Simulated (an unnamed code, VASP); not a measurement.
# TaN in two plane-wave programs

Aim: how closely do two programs agree when they are given the same cell, functional and k mesh? The cell is taken from a series of runs on this material, whose earlier steps may have relaxed, scaled, displaced or heated it; both programs get it as it stands.

Calculated with the unnamed code; plane waves, with VASP 6.6.1 beside it; LDA.

### 1. The starting structure

It takes space group I4/mmm (No. 139, tetragonal). The conventional cell has a = 3.136 Å, b = 3.136 Å, c = 4.314 Å, α = 90.00°, β = 90.00°, γ = 90.00°. N has 6 Ta at 2.16 to 2.22 Å nearest. Ta has 6 N at 2.16 to 2.22 Å nearest. Farther neighbours and most contacts between anions are not listed.

Coordinates:

```cif
data_structure
_symmetry_space_group_name_H-M 'I4/mmm'
_symmetry_Int_Tables_number 139
_cell_length_a 3.1357
_cell_length_b 3.1357
_cell_length_c 4.3138
_cell_angle_alpha 90.000
_cell_angle_beta 90.000
_cell_angle_gamma 90.000
_cell_volume 42.42
loop_
_atom_site_label
_atom_site_type_symbol
_atom_site_symmetry_multiplicity
_atom_site_Wyckoff_symbol
_atom_site_fract_x
_atom_site_fract_y
_atom_site_fract_z
_atom_site_occupancy
N1 N 2 a 0.00000 0.00000 0.00000 1
Ta1 Ta 2 b 0.00000 0.00000 0.50000 1
```

### 2. The unnamed code: zone-centre phonons, LDA, pair 1

The unnamed code runs on its PAW soft_1 files.

Second derivatives magnify differences that forces hide, and they need a tight electronic threshold.

Input file input.yaml:

```yaml
crystal:
  lattice:
    - [0.0, 2.2172842891, 2.1569191523]
    - [2.2172842891, 0.0, 2.1569191523]
    - [2.2172842891, 2.2172842891, 0.0]
  atoms:
    - { symbol: "N", position: [0.0, 0.0, 0.0] }
    - { symbol: Ta, position: [0.5, 0.5, 0.5] }
kpoints:
  mp_grid: { grid: [16, 16, 16] }
hamiltonian:
  xc: lda
  pseudopotentials: { kind: paw, paw: { folder: soft_1 }, xc_functional: pbe }
scf:
  occupations: { method: methfessel_paxton, width: 0.2 }
output:
  eigenvalues: true
phonons:
  method: dfpt
```

The run is started by

```console
> dft run input.yaml --threads 4 --pin off --max-ram 10240MiB --backend cpu --events-out ev --progress --plain --runs-dir out
```

Numbers of over 12 decimals in the logs are rounded to 6 here.

Log:

```text
zone centre: on kpoints.mp_grid the ground state, and the responses unless they are solved on pairs of k-points, stand on 621 of the mesh's 4096 k-points, reduced under 8 symmetry operations, with k and −k counted as one. Each operation leaves every solved displacement unchanged or reverses it
Engine: dft, aarch64-unknown-linux-gnu
Pseudopotentials: kind: paw
Pseudopotential: N, paw, valence charge 5, recommended cutoff 420 eV (normal), soft_1/N.paw
Pseudopotential: Ta, paw, valence charge 13, recommended cutoff 420 eV (normal), soft_1/Ta.paw
Functional definition: SPW92
  exchange = slater_x
  correlation = pw_c
Crystal: 2 atoms, lattice volume = 21.208 Å³
Basis set: ecut = 420 eV, 411 PW (Γ), exchange–correlation on 48×48×48 points (8 copies of the dense FFT grid, shifted against one another)
Bands: 13, of which v1, the nominal top of the filled ones, is band 9 counted from 1 (8 counted from 0)
Symmetry: 16 space group operations
k-points: 621 of 4096 (irreducible under 8 space group operations)
Non-local potential: N, projectors of the file, l = 0: 2, l = 1: 2, l = 2: 1
Non-local potential: Ta, projectors of the file, l = 0: 3, l = 1: 2, l = 2: 2, l = 3: 1
PAW form: soft (Blöchl's): semilocal exchange-correlation on the pseudo side does not see the compensation charge
PAW frozen core: N, regenerated for the run's functional, and the local potential with it (the file was generated under x = pbe(κ = 0.804, μ = 0.219515), c = pbe(β = 0.066725))
PAW frozen core: Ta, regenerated for the run's functional, and the local potential with it (the file was generated under x = pbe(κ = 0.804, μ = 0.219515), c = pbe(β = 0.066725))
PAW one-centre angular grid: N, 110 points (default); XC on 64 Gauss nodes
PAW one-centre angular grid: Ta, 590 points (default); XC on 64 Gauss nodes
Initial density: superposition of atomic densities (chi_scale 0.1, normalization cell, long waves kept (reshape's long-wave potential 0.00 eV rms))
Initial wavefunctions: pseudopotential atomic-orbital guess
Functional: x = slater, c = lda
SCF iter   1: F=—  HF=-10059.534705 eV  |F-HF|=—  |Δ(HF+E_count)|=         —  Δρ=4.81e-2  dr2=4.91e-1  ethr=3.10e-3  ⟨swp⟩=5.0  Hψ=86237  notcnv=0
automatic band count: the SCF goes on with 17 bands, as 13 were too few: the levels above may hold too much charge
preconditioner: auto → none  [metal: Δε(μ)=0.009 eV  Ē_g=15.788 eV  σ=0.200 eV  W_gap=0.04  n_scr=8 (ndim 8)  ℏωp=25.5 eV  f_vac=0.000  D(μ)=0.85/eV (n_scr^D=8)  sad-step TF]
SCF iter   2: F=—  HF=-10059.493527 eV  |F-HF|=—  |Δ(HF+E_count)|=   4.12e-2  S|Δr|=    0.00e0  Δρ=3.38e-2  dr2=2.78e-1  ethr=2.73e-3  ⟨swp⟩=1.0  Hψ=15525  notcnv=0  defer=2
SCF iter   3: F=—  HF=-10059.426306 eV  |F-HF|=—  |Δ(HF+E_count)|=   6.72e-2  S|Δr|=    0.00e0  Δρ=2.92e-3  dr2=4.18e-4  ethr=1.54e-3  ⟨swp⟩=2.4  Hψ=13683  notcnv=0  defer=2
SCF iter   4: F=—  HF=-10059.426396 eV  |F-HF|=—  |Δ(HF+E_count)|=   8.92e-5  S|Δr|=    0.00e0  Δρ=6.19e-4  dr2=9.99e-5  ethr=2.32e-6  ⟨swp⟩=2.8  Hψ=19428  notcnv=0  defer=799
SCF iter   5: F=—  HF=-10059.426374 eV  |F-HF|=—  |Δ(HF+E_count)|=   2.18e-5  S|Δr|=    0.00e0  Δρ=4.87e-5  dr2=3.95e-7  ethr=5.55e-7  ⟨swp⟩=2.1  Hψ=10976  notcnv=0  defer=799
SCF iter   6: F=—  HF=-10059.426373 eV  |F-HF|=—  |Δ(HF+E_count)|=   1.16e-6  S|Δr|=    0.00e0  Δρ=4.76e-6  dr2=3.78e-9  ethr=2.19e-9  ⟨swp⟩=2.3  Hψ=12582  notcnv=0  defer=871
SCF iter   7: F=—  HF=-10059.426373 eV  |F-HF|=—  |Δ(HF+E_count)|=   1.03e-9  S|Δr|=    0.00e0  Δρ=1.04e-6  dr2=1.63e-10  ethr=2.10e-11  ⟨swp⟩=2.0  Hψ=14670  notcnv=0  defer=874
SCF iter   8: F=-10059.426373 eV  HF=-10059.426373 eV  |F-HF|=0.00e0  |Δ(HF+E_count)|=  4.73e-11  S|Δr|=    0.00e0  Δρ=7.85e-8  dr2=4.00e-13  ethr=1.00e-12  ⟨swp⟩=9.4  Hψ=47258  notcnv=0
SCF 1 converged in 8 iterations: F = -10059.426373 eV  dr2 = 4.00e-13
  greatest PAW one-centre occupation: 0.999 electrons in one spin orbital (limit 2), on the Ta atom at site 1 (counted from 0), in its partial waves of l = 0
DFPT response loops at Γ: preconditioner auto → Kerker (q_TF=auto, 2.655 Å⁻¹) (partly filled bands, converged f_vac=0.000); β = 1.00, the filter's whole step (`scf.mixing.beta` (0.50) is not read by the response loops under this deck's `scf.mixing.preconditioner`; to damp them name `kerker` or `kerker_dos`, under which they read `scf.mixing.beta`, and type it under 1.00, their step now; both keys bind the ground state too); Broyden in place of MSR1
SCF converged after 8 iterations
Stability not checked: this state was not tested for a lower state beside it, because cold or Methfessel-Paxton smearing, or corrected tetrahedra, fill the levels in a way that the test cannot read (fill_not_monotonic; see scf.lower_state_search)
Free energy (F): -10059.426373 eV
Harris-Foulkes:  -10059.426373 eV  (|F-HF|=0.00e0)
Internal energy: -10059.426298 eV  (E = F + TS)
E sigma→0 (E₀):  -10059.426354 eV
Entropy (-TS):   -0.000075 eV (-0.037 meV/atom)
Fermi energy:    21.251582 eV
--- Per-component energies (eV) ---
  E_band       = -50.893441
  E_kinetic    = 525.058284
  E_local      = -574.310925  (includes V_loc(G=0)·N_el)
  E_nonlocal   = 30.281691
  E_hartree    = 203.771508
  E_xc         = -378.675051
  E_vxc        = -310.760155  (∫ρ·V_xc dr)
  E_paw        = -8176.626475  (= ΣΔE_a)
  E_vpaw       = -128.706262  (= ΣTr[D̂ρ^β])
  E_aug_tail   = 0.000907  (compensation charges beyond the density's cutoff)
  E_ewald      = -1689.265279
  E_core_change = 0.339041  (= ΣΔE_core)
  E_smearing   = -0.000075  (= −TS)
  E_closure    = 0.000000  (closes the sum)
  Σ components = -10059.426373   (vs F -10059.426373, Δ=0.00e0)
--- Band table (eV; the first three rows and the last of 621) ---
  k-point 0: bands = [... 5 lower, 17.4187, 17.4187, 17.5486, 19.0313, 19.0313, 19.3655, 21.0859, 21.3018, ... 4 higher]
  k-point 1: bands = [... 5 lower, 16.9355, 17.0657, 17.1792, 19.2054, 19.2542, 19.5197, 21.4765, 21.7024, ... 4 higher]
  k-point 2: bands = [... 5 lower, 15.9157, 16.3521, 16.4550, 19.5959, 19.6374, 19.8245, 22.4226, 22.6651, ... 4 higher]
  k-point 620: bands = [... 5 lower, 14.8967, 15.7586, 16.5734, 16.5734, 23.3638, 24.8254, 24.8254, 25.9407, ... 4 higher]
--- Phonons (Γ-DFPT): 4 representative perturbations + reference, on 621 of 4096 k-points (Σ response iterations 12) ---
  k mesh reduced under 8 symmetry operations, with k and −k counted as one. Each operation leaves every solved displacement unchanged or reverses it
  ASR residual: 3.913e-5 → 0.000e0 eV/Å²; symmetrization residual: 7.914e-7 eV/Å²
  ASR residual per site (eV/Å²): 3.91e-5 1.06e-5
  Γ frequencies (cm⁻¹): 0.00 0.00 0.00 341.91 341.91 448.84
  non-analytic LO–TO correction: not included (Born effective charges unavailable; polar crystals: no LO–TO splitting at Γ)
```

Run time: 21 s. Hardware: 4 threads of Arm Neoverse V1, shared host; peak memory 0.8 GiB.

[end of part 1 of 3]

[Lines on the potential files, build, host, timing and source positions are cut from VASP's logs without a mark.]

[Logs are printed without paths, hosts, clocks, repeated set-up lines and the standing remarks that a program may print on its own settings, such as how far it seeks lower states.]

[Hosts, paths, dates, database ids (printed as entryN), source tags and the programs' standing remarks are cut or masked in the printed files.]

[VASP runs that did not converge can be left out without a line of their own.]
